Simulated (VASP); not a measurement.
# Ti3In (P1) in VASP: notebook

Ti3In is run at these levels: PBEsol+D3(BJ); tasks: single point.

All numbers are computed with VASP 6.6.1; they aren't measurements. Logs are shortened: lines on timing, memory, paths and dates and some standing lists are left out, and cuts for length are marked.

## Step 1: The cell of the first run

The typed cell holds 4 atoms: a = 4.252 Å, b = 4.186 Å, c = 4.163 Å, α = 89.03°, β = 90.81°, γ = 90.04°.

## Step 2: Single point, PBEsol+D3(BJ)

INCAR

```
SYSTEM = Ti3In
PREC = Accurate
ENCUT = 520
EDIFF = 1E-6
ISMEAR = 1
SIGMA = 0.05
LREAL = .FALSE.
LASPH = .TRUE.
NELM = 100
ALGO = Normal
ISIF = 2
LWAVE = .FALSE.
LCHARG = .FALSE.
GGA = PS
IVDW = 12
NBANDS = 32
```

KPOINTS

```
regular mesh
0
G
  4 4 4
  0 0 0
```

POSCAR

```
Ti3In
1.0
    4.2518199200     -0.0012578965     -0.0297103171
   -0.0012578965      4.1856405880      0.0354906510
   -0.0297103171      0.0354906510      4.1631382174
Ti In
3 1
Direct
    0.0014400000      0.5081300000      0.4994300000
    0.4983200000      0.9948300000      0.5015500000
    0.4984200000      0.5006100000      0.0021200000
    0.9989900000      0.9968900000      0.0048600000
```

Potentials or basis: VASP PAW PBE potentials, release 64 (Ti_sv, In_d).

Started as:

```sh
> cat potpaw_PBE.64/Ti_sv/POTCAR potpaw_PBE.64/In_d/POTCAR > POTCAR
> mpirun -np 1 vasp_std > vasp.out
```

OUTCAR:

```text
SYSTEM = Ti3In
   PREC = Accurate
   ENCUT = 520
   EDIFF = 1E-6
   ISMEAR = 1
   LREAL = .FALSE.
   LASPH = .TRUE.
   NELM = 100
   ISIF = 2
   GGA = PS
   IVDW = 12
 IVDW          = 12

 ion  position               nearest neighbor table
   1  0.001  0.508  0.499-   4 2.88   4 2.96   4 2.98   4 2.99
   2  0.498  0.995  0.502-   3 2.91   4 2.94   4 2.97   4 2.99   4 3.00
   3  0.498  0.501  0.002-   2 2.91   4 2.97   4 2.97   4 2.99   4 3.00
   4  0.999  0.997  0.005-   1 2.88   2 2.94   1 2.96   2 2.97   3 2.97   3 2.97   1 2.98   2 2.99
                             3 2.99   1 2.99   3 3.00   2 3.00

  LATTYP: Found a triclinic cell.
 ALAT       =     4.2519239078
 B/A-ratio  =     1.4037184609
 C/A-ratio  =     1.7122372107
 COS(alpha) =     0.0002672327
 COS(beta)  =     0.5755763368
 COS(gamma) =     0.7128533367

  Lattice vectors:

 A1 = (  -4.2518199200,   0.0012578965,   0.0297103171)
 A2 = (  -4.2530778165,   4.1868984845,   0.0652009681)
 A3 = (  -4.2208517064,  -4.2198733425,  -4.1689185513)

Analysis of symmetry for initial positions (statically):
=====================================================================
 Subroutine PRICEL returns:
 Original cell was already a primitive cell.

 Routine SETGRP: Setting up the symmetry group for a
 triclinic supercell.

 Subroutine GETGRP returns: Found  1 space group operations
 (whereof  1 operations were pure point group operations)
 out of a pool of  2 trial point group operations.

The static configuration has the point symmetry C_1 .

Analysis of symmetry for dynamics (positions and initial velocities):
=====================================================================
 Subroutine PRICEL returns:
 Original cell was already a primitive cell.

 Routine SETGRP: Setting up the symmetry group for a
 triclinic supercell.

 Subroutine GETGRP returns: Found  1 space group operations
 (whereof  1 operations were pure point group operations)
 out of a pool of  2 trial point group operations.

The dynamic configuration has the point symmetry C_1 .

 Subroutine INISYM returns: Found  1 space group operations
 (whereof  1 operations are pure point group operations),
 and found     1 'primitive' translations

----------------------------------------------------------------------------------------

                                     Primitive cell

  volume of cell :      74.0806

  direct lattice vectors                    reciprocal lattice vectors
     4.251819920 -0.001257897 -0.029710317     0.235205146  0.000056457  0.001678065
    -0.001257897  4.185640588  0.035490651     0.000056457  0.238929341 -0.002036464
    -0.029710317  0.035490651  4.163138217     0.001678065 -0.002036464  0.240232747

  length of vectors
     4.251923908  4.185791239  4.163395502     0.235211139  0.238938026  0.240247239

  position of ions in fractional coordinates (direct lattice)
     0.001440000  0.508130000  0.499430000
     0.498320000  0.994830000  0.501550000
     0.498420000  0.500610000  0.002120000
     0.998990000  0.996890000  0.004860000

  ion indices of the primitive-cell ions
   primitive index   ion index
                 1           1
                 2           2
                 3           3
                 4           4

----------------------------------------------------------------------------------------

 KPOINTS: regular mesh

Automatic generation of k-mesh.
 Grid dimensions read from file:
 generate k-points for:    4    4    4

 Generating k-lattice:

  Cartesian coordinates                     Fractional coordinates (reciprocal lattice)
     0.058801287  0.000014114  0.000419516     0.250000000 -0.000000000 -0.000000000
     0.000014114  0.059732335 -0.000509116     0.000000000  0.250000000 -0.000000000
     0.000419516 -0.000509116  0.060058187    -0.000000000  0.000000000  0.250000000

  Length of vectors
     0.058802785  0.059734506  0.060061810

  Shift w.r.t. Gamma in fractional coordinates (k-lattice)
     0.000000000  0.000000000  0.000000000

 Subroutine IBZKPT returns following result:
 ===========================================

 Found     36 irreducible k-points:

 Following reciprocal coordinates:
            Coordinates               Weight
  0.000000  0.000000  0.000000      1.000000
  0.250000  0.000000  0.000000      2.000000
  0.500000  0.000000  0.000000      1.000000
  0.000000  0.250000 -0.000000      2.000000
  0.250000  0.250000  0.000000      2.000000
  0.500000  0.250000  0.000000      2.000000
[... 16 lines left out ...]
  0.000000 -0.250000  0.250000      2.000000
  0.250000 -0.250000  0.250000      2.000000
 [... further k-points ...]
   k-points           NKPTS =     36   k-points in BZ     NKDIM =     36   number of bands    NBANDS=     32
   number of dos      NEDOS =    301   number of ions     NIONS =      4
   total plane-waves  NPLWV =  32768
   dimension x,y,z NGX =    32 NGY =   32 NGZ =   32
   dimension x,y,z NGXF=    64 NGYF=   64 NGZF=   64
   ions per type =               3   1
   NGX,Y,Z   is equivalent  to a cutoff of  12.51, 12.71, 12.78 a.u.
   NGXF,Y,Z  is equivalent  to a cutoff of  25.02, 25.42, 25.56 a.u.
 SYSTEM =  Ti3In
   PREC   = accura    normal or accurate (medium, high low for compatibility)
   ISTART =      0    job   : 0-new  1-cont  2-samecut
   ICHARG =      2    charge: 1-file 2-atom 10-const
   ISPIN  =      1    spin polarized calculation?
   LNONCOLLINEAR =      F non collinear calculations
   LSORBIT =      F    spin-orbit coupling
   LASPH  =      T    aspherical Exc in radial PAW
   ENCUT  =  520.0 eV  38.22 Ry    6.18 a.u.   7.91  7.78  7.74*2*pi/ulx,y,z
   NELM   =    100;   NELMIN=  2; NELMDL= -5     # of ELM steps
   EDIFF  = 0.1E-05   stopping-criterion for ELM
   LREAL  =      F    real-space projection
   EDIFFG = 0.1E-04   stopping-criterion for IOM
   NSW    =      0    number of steps for IOM
   IBRION =     -1    ionic relax: 0-MD 1-quasi-New 2-CG
   NFREE  =      0    steps in history (QN), initial steepest desc. (CG)
   ISIF   =      2    stress and relaxation
   ISYM   =      2    0-nonsym 1-usesym 2-fastsym
   POTIM  = 0.5000    time-step for ionic-motion
   TEBEG  =    0.0;   TEEND  =   0.0 temperature during run
   PSTRESS=    0.0 pullay stress
   NELECT =      49.0000    total number of electrons
   NUPDOWN=      -1.0000    fix difference up-down
   EMIN   =  10.00;   EMAX   =-10.00  energy-range for DOS
   EFERMI =   0.00;   METHOD = LEGACY
   ISMEAR =     1;   SIGMA  =   0.05  broadening in eV -4-tet -1-fermi 0-gaus
   EFERMI_NEDOS =   21; number of points for ismear=-14 and -15
   IALGO  =     38    algorithm
   IMIX   =      4    mixing-type and parameters
     AMIX     =   0.40;   BMIX     =  1.00
     AMIX_MAG =   1.60;   BMIX_MAG =  1.00
  volume/ion in A,a.u.               =      18.52       124.98
  Fermi-wavevector in a.u.,A,eV,Ry     =   1.426391  2.695489 27.682306  2.034592
  Thomas-Fermi vector in A             =   2.546673
   LORBIT       =      0    0 simple, 1 ext, 2 COOP (PROOUT), +10 PAW based schemes
   GGA     = PS    functional components
   LHFCALC =     F    Hartree Fock is set to
   AEXX    =    0.0000 exact exchange contribution
   IVDW    =    12    specifies the selected vdW correction
   LEPSILON=     F    determine dielectric tensor
   LRPA    =     F    only Hartree local field effects (RPA)
 non-spin polarized calculation
 Methfessel and Paxton  Order N= 1 SIGMA  =   0.05
  energy-cutoff  :      520.00
  volume of cell :       74.08
 maximum number of plane-waves:      2006
   NGX = 15   NGY = 15   NGZ = 15

 number of electron      49.0000003 magnetization

 Free energy of the ion-electron system (eV)
  ---------------------------------------------------
  ext. energy  EPLUGINS =         0.00000000
  ---------------------------------------------------
  free energy    TOTEN  =       -28.48661368 eV

  energy without entropy =      -28.48306981  energy(sigma->0) =      -28.48543239

 E-fermi :   8.3568     XC(G=0): -11.5304

 val. band max:        8.3516026086   @ k =   0.2500   0.0000   0.5000
 cond. band min:       8.3588056750   @ k =   0.5000  -0.2500   0.2500
 fundamental gap:      0.0072030664
 Fermi energy:         8.3568197378

 k-point     1 :       0.0000    0.0000    0.0000
  band No.  band energies     occupation
      1     -48.1385      2.00000
      2     -48.0478      2.00000
      3     -48.0357      2.00000
      4     -24.6371      2.00000
      5     -24.6310      2.00000
      6     -24.6274      2.00000
[... 24 lines left out ...]
     31      11.1000      0.00000
     32      11.2124      0.00000

 k-point     2 :       0.2500    0.0000    0.0000
  band No.  band energies     occupation
      1     -48.1262      2.00000
      2     -48.0598      2.00000
      3     -48.0357      2.00000
      4     -24.6106      2.00000
      5     -24.6040      2.00000
      6     -24.5896      2.00000
[... 24 lines left out ...]
     31      10.6780      0.00000
     32      10.9973      0.00000

 k-point     3 :       0.5000    0.0000    0.0000
  band No.  band energies     occupation
      1     -48.1050      2.00000
      2     -48.0809      2.00000
      3     -48.0357      2.00000
      4     -24.5750      2.00000
      5     -24.5621      2.00000
      6     -24.5379      2.00000
[... 24 lines left out ...]
     31      10.2209      0.00000
     32      10.2684      0.00000

 k-point     4 :       0.0000    0.2500   -0.0000
  band No.  band energies     occupation
      1     -48.1263      2.00000
      2     -48.0543      2.00000
      3     -48.0411      2.00000
      4     -24.6074      2.00000
      5     -24.5994      2.00000
      6     -24.5943      2.00000
[... 654 lines left out ...]
     31      10.4776      0.00000
     32      10.5638      0.00000

 k-point    23 :       0.0000   -0.2500    0.2500
  band No.  band energies     occupation
      1     -48.1147      2.00000
      2     -48.0552      2.00000
      3     -48.0515      2.00000
      4     -24.6293      2.00000
      5     -24.5707      2.00000
      6     -24.5438      2.00000
[... 24 lines left out ...]
     31      10.6424      0.00000
     32      10.7054      0.00000

 k-point    24 :       0.2500   -0.2500    0.2500
  band No.  band energies     occupation
      1     -48.1047      2.00000
      2     -48.0619      2.00000
      3     -48.0544      2.00000
      4     -24.6447      2.00000
      5     -24.5815      2.00000
      6     -24.5772      2.00000
[... 24 lines left out ...]
     31      10.5224      0.00000
     32      10.5554      0.00000

 [... further k-points ...]

------------------------ aborting loop because EDIFF is reached ----------------------------------------

 Edisp (eV)   -2.19080

 E8    (eV) :    -1.5462

  FORCE on cell =-STRESS in cart. coord.  units (eV):
  Direction    XX          YY          ZZ          XY          YZ          ZX
  --------------------------------------------------------------------------------------
  -------------------------------------------------------------------------------------
  Total      -5.60340    -5.12969    -5.00843     0.04447    -0.48453     0.38171
  in kB    -121.18738  -110.94240  -108.31968     0.96185   -10.47927     8.25537
  external pressure =     -113.48 kB  Pullay stress =        0.00 kB

 VOLUME and BASIS-vectors are now :
 -----------------------------------------------------------------------------
  energy-cutoff  :      520.00
  volume of cell :       74.08
      direct lattice vectors                 reciprocal lattice vectors
     4.251819920 -0.001257897 -0.029710317     0.235205146  0.000056457  0.001678065
    -0.001257897  4.185640588  0.035490651     0.000056457  0.238929341 -0.002036464
    -0.029710317  0.035490651  4.163138217     0.001678065 -0.002036464  0.240232747

 POSITION                                       TOTAL-FORCE (eV/Angst)
 -----------------------------------------------------------------------------------
     -0.00935      2.14457      2.09719        -0.044314     -0.314947      0.136010
      2.10261      4.18117      2.10852         0.030649      0.116727      0.023309
      2.11850      2.09482      0.01178         0.024078     -0.016477     -0.005741
      4.24613      4.17154      0.02593        -0.010412      0.214697     -0.153578
 -----------------------------------------------------------------------------------
    total drift:                                0.000160      0.000076      0.000037

  FREE ENERGIE OF THE ION-ELECTRON SYSTEM (eV)
  ---------------------------------------------------
  free  energy   TOTEN  =       -30.6774157783 eV

  energy  without entropy=      -30.6738719093  energy(sigma->0) =      -30.67623449
```

Run time: 84 s. Hardware: 1 thread of AMD EPYC 9R45 (Zen 5), shared host; peak memory 0.19 GiB.

Results:

```yaml
Free_energy: -30.6774 eV
Pressure: -11.3 GPa
Largest_force: 0.346 eV/Å
Dispersion_energy_per_atom: -0.548 eV
```

Forces on the atoms (eV/Å):
```
Ti  -0.044 -0.315  0.136
Ti   0.031  0.117  0.023
Ti   0.024 -0.016 -0.006
In  -0.010  0.215 -0.154
```

Caveat: the k points lie up to 0.38 Å⁻¹ apart; three body term missing; the PAW data sets were made with another functional, which shifts forces and pressure a little; spin-orbit coupling is left out, which moves the levels of the heavy elements; pairwise dispersion overbinds metals, which lowers pressure and volume.

## Step 3: Single point, PBEsol+D3(BJ)

This run uses another cell than the first one, of 18.61 Å³/atom, 1.005 times its volume.

INCAR

```
SYSTEM = Ti3In
  ALGO = Normal
  EDIFF = 1E-6
  ENCUT = 520
  GGA = PS
  ISIF = 2
  ISMEAR = 1
  IVDW = 12
  LASPH = .TRUE.
  LCHARG = .TRUE.
  LELF = .TRUE.
  LREAL = .FALSE.
  LVHAR = .TRUE.
  LWAVE = .FALSE.
  NBANDS = 32
  NELM = 60
  PREC = Accurate
  SIGMA = 0.05
```

KPOINTS

```
k-points
0
G
  4 4 4
  0 0 0
```

POSCAR

```
Ti3In
1.0
    4.2589300000     -0.0012600000     -0.0297600000
   -0.0012600000      4.1926400000      0.0355500000
   -0.0297600000      0.0355500000      4.1701000000
Ti In
3 1
Direct
    0.0014400000      0.5081300000      0.4994300000
    0.4983200000      0.9948300000      0.5015500000
    0.4984200000      0.5006100000      0.0021200000
    0.9989900000      0.9968900000      0.0048600000
```

Potentials or basis: VASP PAW PBE potentials, release 64 (Ti_sv, In_d).

Started as:

```sh
> cat potpaw_PBE.64/Ti_sv/POTCAR potpaw_PBE.64/In_d/POTCAR > POTCAR
> mpirun -np 1 vasp_std > vasp.out
```

OUTCAR:

```text
SYSTEM = Ti3In
   EDIFF = 1E-6
   ENCUT = 520
   GGA = PS
   ISIF = 2
   ISMEAR = 1
   IVDW = 12
   LASPH = .TRUE.
   LREAL = .FALSE.
   NELM = 60
   PREC = Accurate
 IVDW          = 12

 ion  position               nearest neighbor table
   1  0.001  0.508  0.499-   4 2.88   4 2.96   4 2.98   4 3.00
   2  0.498  0.995  0.502-   3 2.92   4 2.95   4 2.97   4 2.99   4 3.01
   3  0.498  0.501  0.002-   2 2.92   4 2.98   4 2.98   4 3.00   4 3.00
   4  0.999  0.997  0.005-   1 2.88   2 2.95   1 2.96   2 2.97   3 2.98   3 2.98   1 2.98   2 2.99
[... 1050 lines left out ...]
  Direction    XX          YY          ZZ          XY          YZ          ZX
  --------------------------------------------------------------------------------------
  -------------------------------------------------------------------------------------
  Total      -5.80253    -5.32810    -5.20795     0.04485    -0.47798     0.37649
  in kB    -124.86661  -114.65719  -112.07165     0.96520   -10.28589     8.10187
  external pressure =     -117.20 kB  Pullay stress =        0.00 kB

 VOLUME and BASIS-vectors are now :
 -----------------------------------------------------------------------------
  energy-cutoff  :      520.00
  volume of cell :       74.45
      direct lattice vectors                 reciprocal lattice vectors
     4.258930000 -0.001260000 -0.029760000     0.234812483  0.000056363  0.001675263
    -0.001260000  4.192640000  0.035550000     0.000056363  0.238530460 -0.002033064
    -0.029760000  0.035550000  4.170100000     0.001675263 -0.002033064  0.239831690

 POSITION                                       TOTAL-FORCE (eV/Angst)
 -----------------------------------------------------------------------------------
     -0.00937      2.14816      2.10069        -0.043389     -0.309490      0.133903
      2.10613      4.18817      2.11205         0.029888      0.113730      0.022519
      2.12204      2.09832      0.01180         0.023456     -0.014499     -0.005305
      4.25323      4.17851      0.02598        -0.009956      0.210259     -0.151117
 -----------------------------------------------------------------------------------
    total drift:                                0.000130      0.000233      0.000003

  FREE ENERGIE OF THE ION-ELECTRON SYSTEM (eV)
  ---------------------------------------------------
  free  energy   TOTEN  =       -30.6507869120 eV

  energy  without entropy=      -30.6471382144  energy(sigma->0) =      -30.64957068
```

OSZICAR:

```text
N       E                     dE             d eps       ncg     rms          rms(c)
DAV:   1     0.591373150281E+03    0.59137E+03   -0.24061E+04  2312   0.198E+03
DAV:   2     0.400093622013E+02   -0.55136E+03   -0.53932E+03  2304   0.561E+02
DAV:   3    -0.240237628523E+02   -0.64033E+02   -0.62175E+02  3528   0.179E+02
DAV:   4    -0.320792410510E+02   -0.80555E+01   -0.77733E+01  3528   0.519E+01
DAV:   5    -0.325912453913E+02   -0.51200E+00   -0.51133E+00  3520   0.118E+01    0.154E+01
DAV:   6    -0.285050874798E+02    0.40862E+01   -0.19694E+01  2952   0.327E+01    0.358E+00
DAV:   7    -0.284814818940E+02    0.23606E-01   -0.13664E+00  3352   0.943E+00    0.276E+00
DAV:   8    -0.285499219312E+02   -0.68440E-01   -0.61561E-01  3168   0.781E+00    0.335E+00
DAV:   9    -0.284660727141E+02    0.83849E-01   -0.39658E-01  3152   0.484E+00    0.980E-01
DAV:  10    -0.284728100913E+02   -0.67374E-02   -0.46737E-02  3352   0.212E+00    0.628E-01
DAV:  11    -0.284714814820E+02    0.13286E-02   -0.28277E-02  3160   0.187E+00    0.399E-01
DAV:  12    -0.284710234983E+02    0.45798E-03   -0.62282E-03  3568   0.871E-01    0.752E-02
DAV:  13    -0.284711066889E+02   -0.83191E-04   -0.90803E-04  3344   0.238E-01    0.309E-02
DAV:  14    -0.284711213480E+02   -0.14659E-04   -0.92473E-05  3568   0.748E-02    0.133E-02
DAV:  15    -0.284711226408E+02   -0.12928E-05   -0.14444E-05  3224   0.310E-02    0.419E-03
DAV:  16    -0.284711223779E+02    0.26291E-06   -0.21002E-06  2240   0.150E-02
   1 F= -.30650787E+02 E0= -.30649571E+02  d E =-.364870E-02
```

Run time: 98 s. Hardware: 1 thread of AMD EPYC 9R45 (Zen 5), shared host; peak memory 0.19 GiB.

What came out:

```yaml
Free_energy: -30.6508 eV
Pressure: -11.7 GPa
Largest_force: 0.340 eV/Å
Dispersion_energy_per_atom: -0.545 eV
```

Forces on the atoms (eV/Å):
```
Ti  -0.043 -0.309  0.134
Ti   0.030  0.114  0.023
Ti   0.023 -0.014 -0.005
In  -0.010  0.210 -0.151
```

Levels at points of the mesh, in eV from the Fermi level:
```csv
k point,band 21,band 22,band 23,band 24,band 25,band 26,band 27,band 28
"(0.00, 0.00, 0.00)",-1.18,-0.81,-0.78,-0.75,0.60,0.83,0.93,1.66
"(0.50, 0.00, 0.00)",-1.20,-1.13,-0.50,-0.04,0.56,0.61,0.77,1.20
"(0.00, 0.50, 0.00)",-1.29,-1.14,-0.47,-0.05,0.52,0.60,0.87,1.20
"(0.50, 0.50, 0.00)",-1.44,-1.34,-0.24,-0.10,-0.10,0.77,0.79,1.45
"(0.00, 0.00, 0.50)",-1.29,-1.18,-0.45,-0.04,0.52,0.57,0.92,1.20
"(0.50, 0.00, 0.50)",-1.42,-1.37,-0.26,-0.14,-0.07,0.75,0.79,1.45
"(0.00, 0.50, 0.50)",-1.45,-1.37,-0.34,-0.16,-0.08,0.71,0.73,1.49
"(0.50, 0.50, 0.50)",-1.57,-1.44,-1.35,-1.30,0.57,0.62,0.68,0.76
```

Caveat: the k points lie up to 0.38 Å⁻¹ apart; three body term missing; the PAW data sets were made with another functional, which shifts forces and pressure a little; spin-orbit coupling is left out, which moves the levels of the heavy elements; pairwise dispersion overbinds metals, which lowers pressure and volume.

(Part 1 of 2 ends here.)
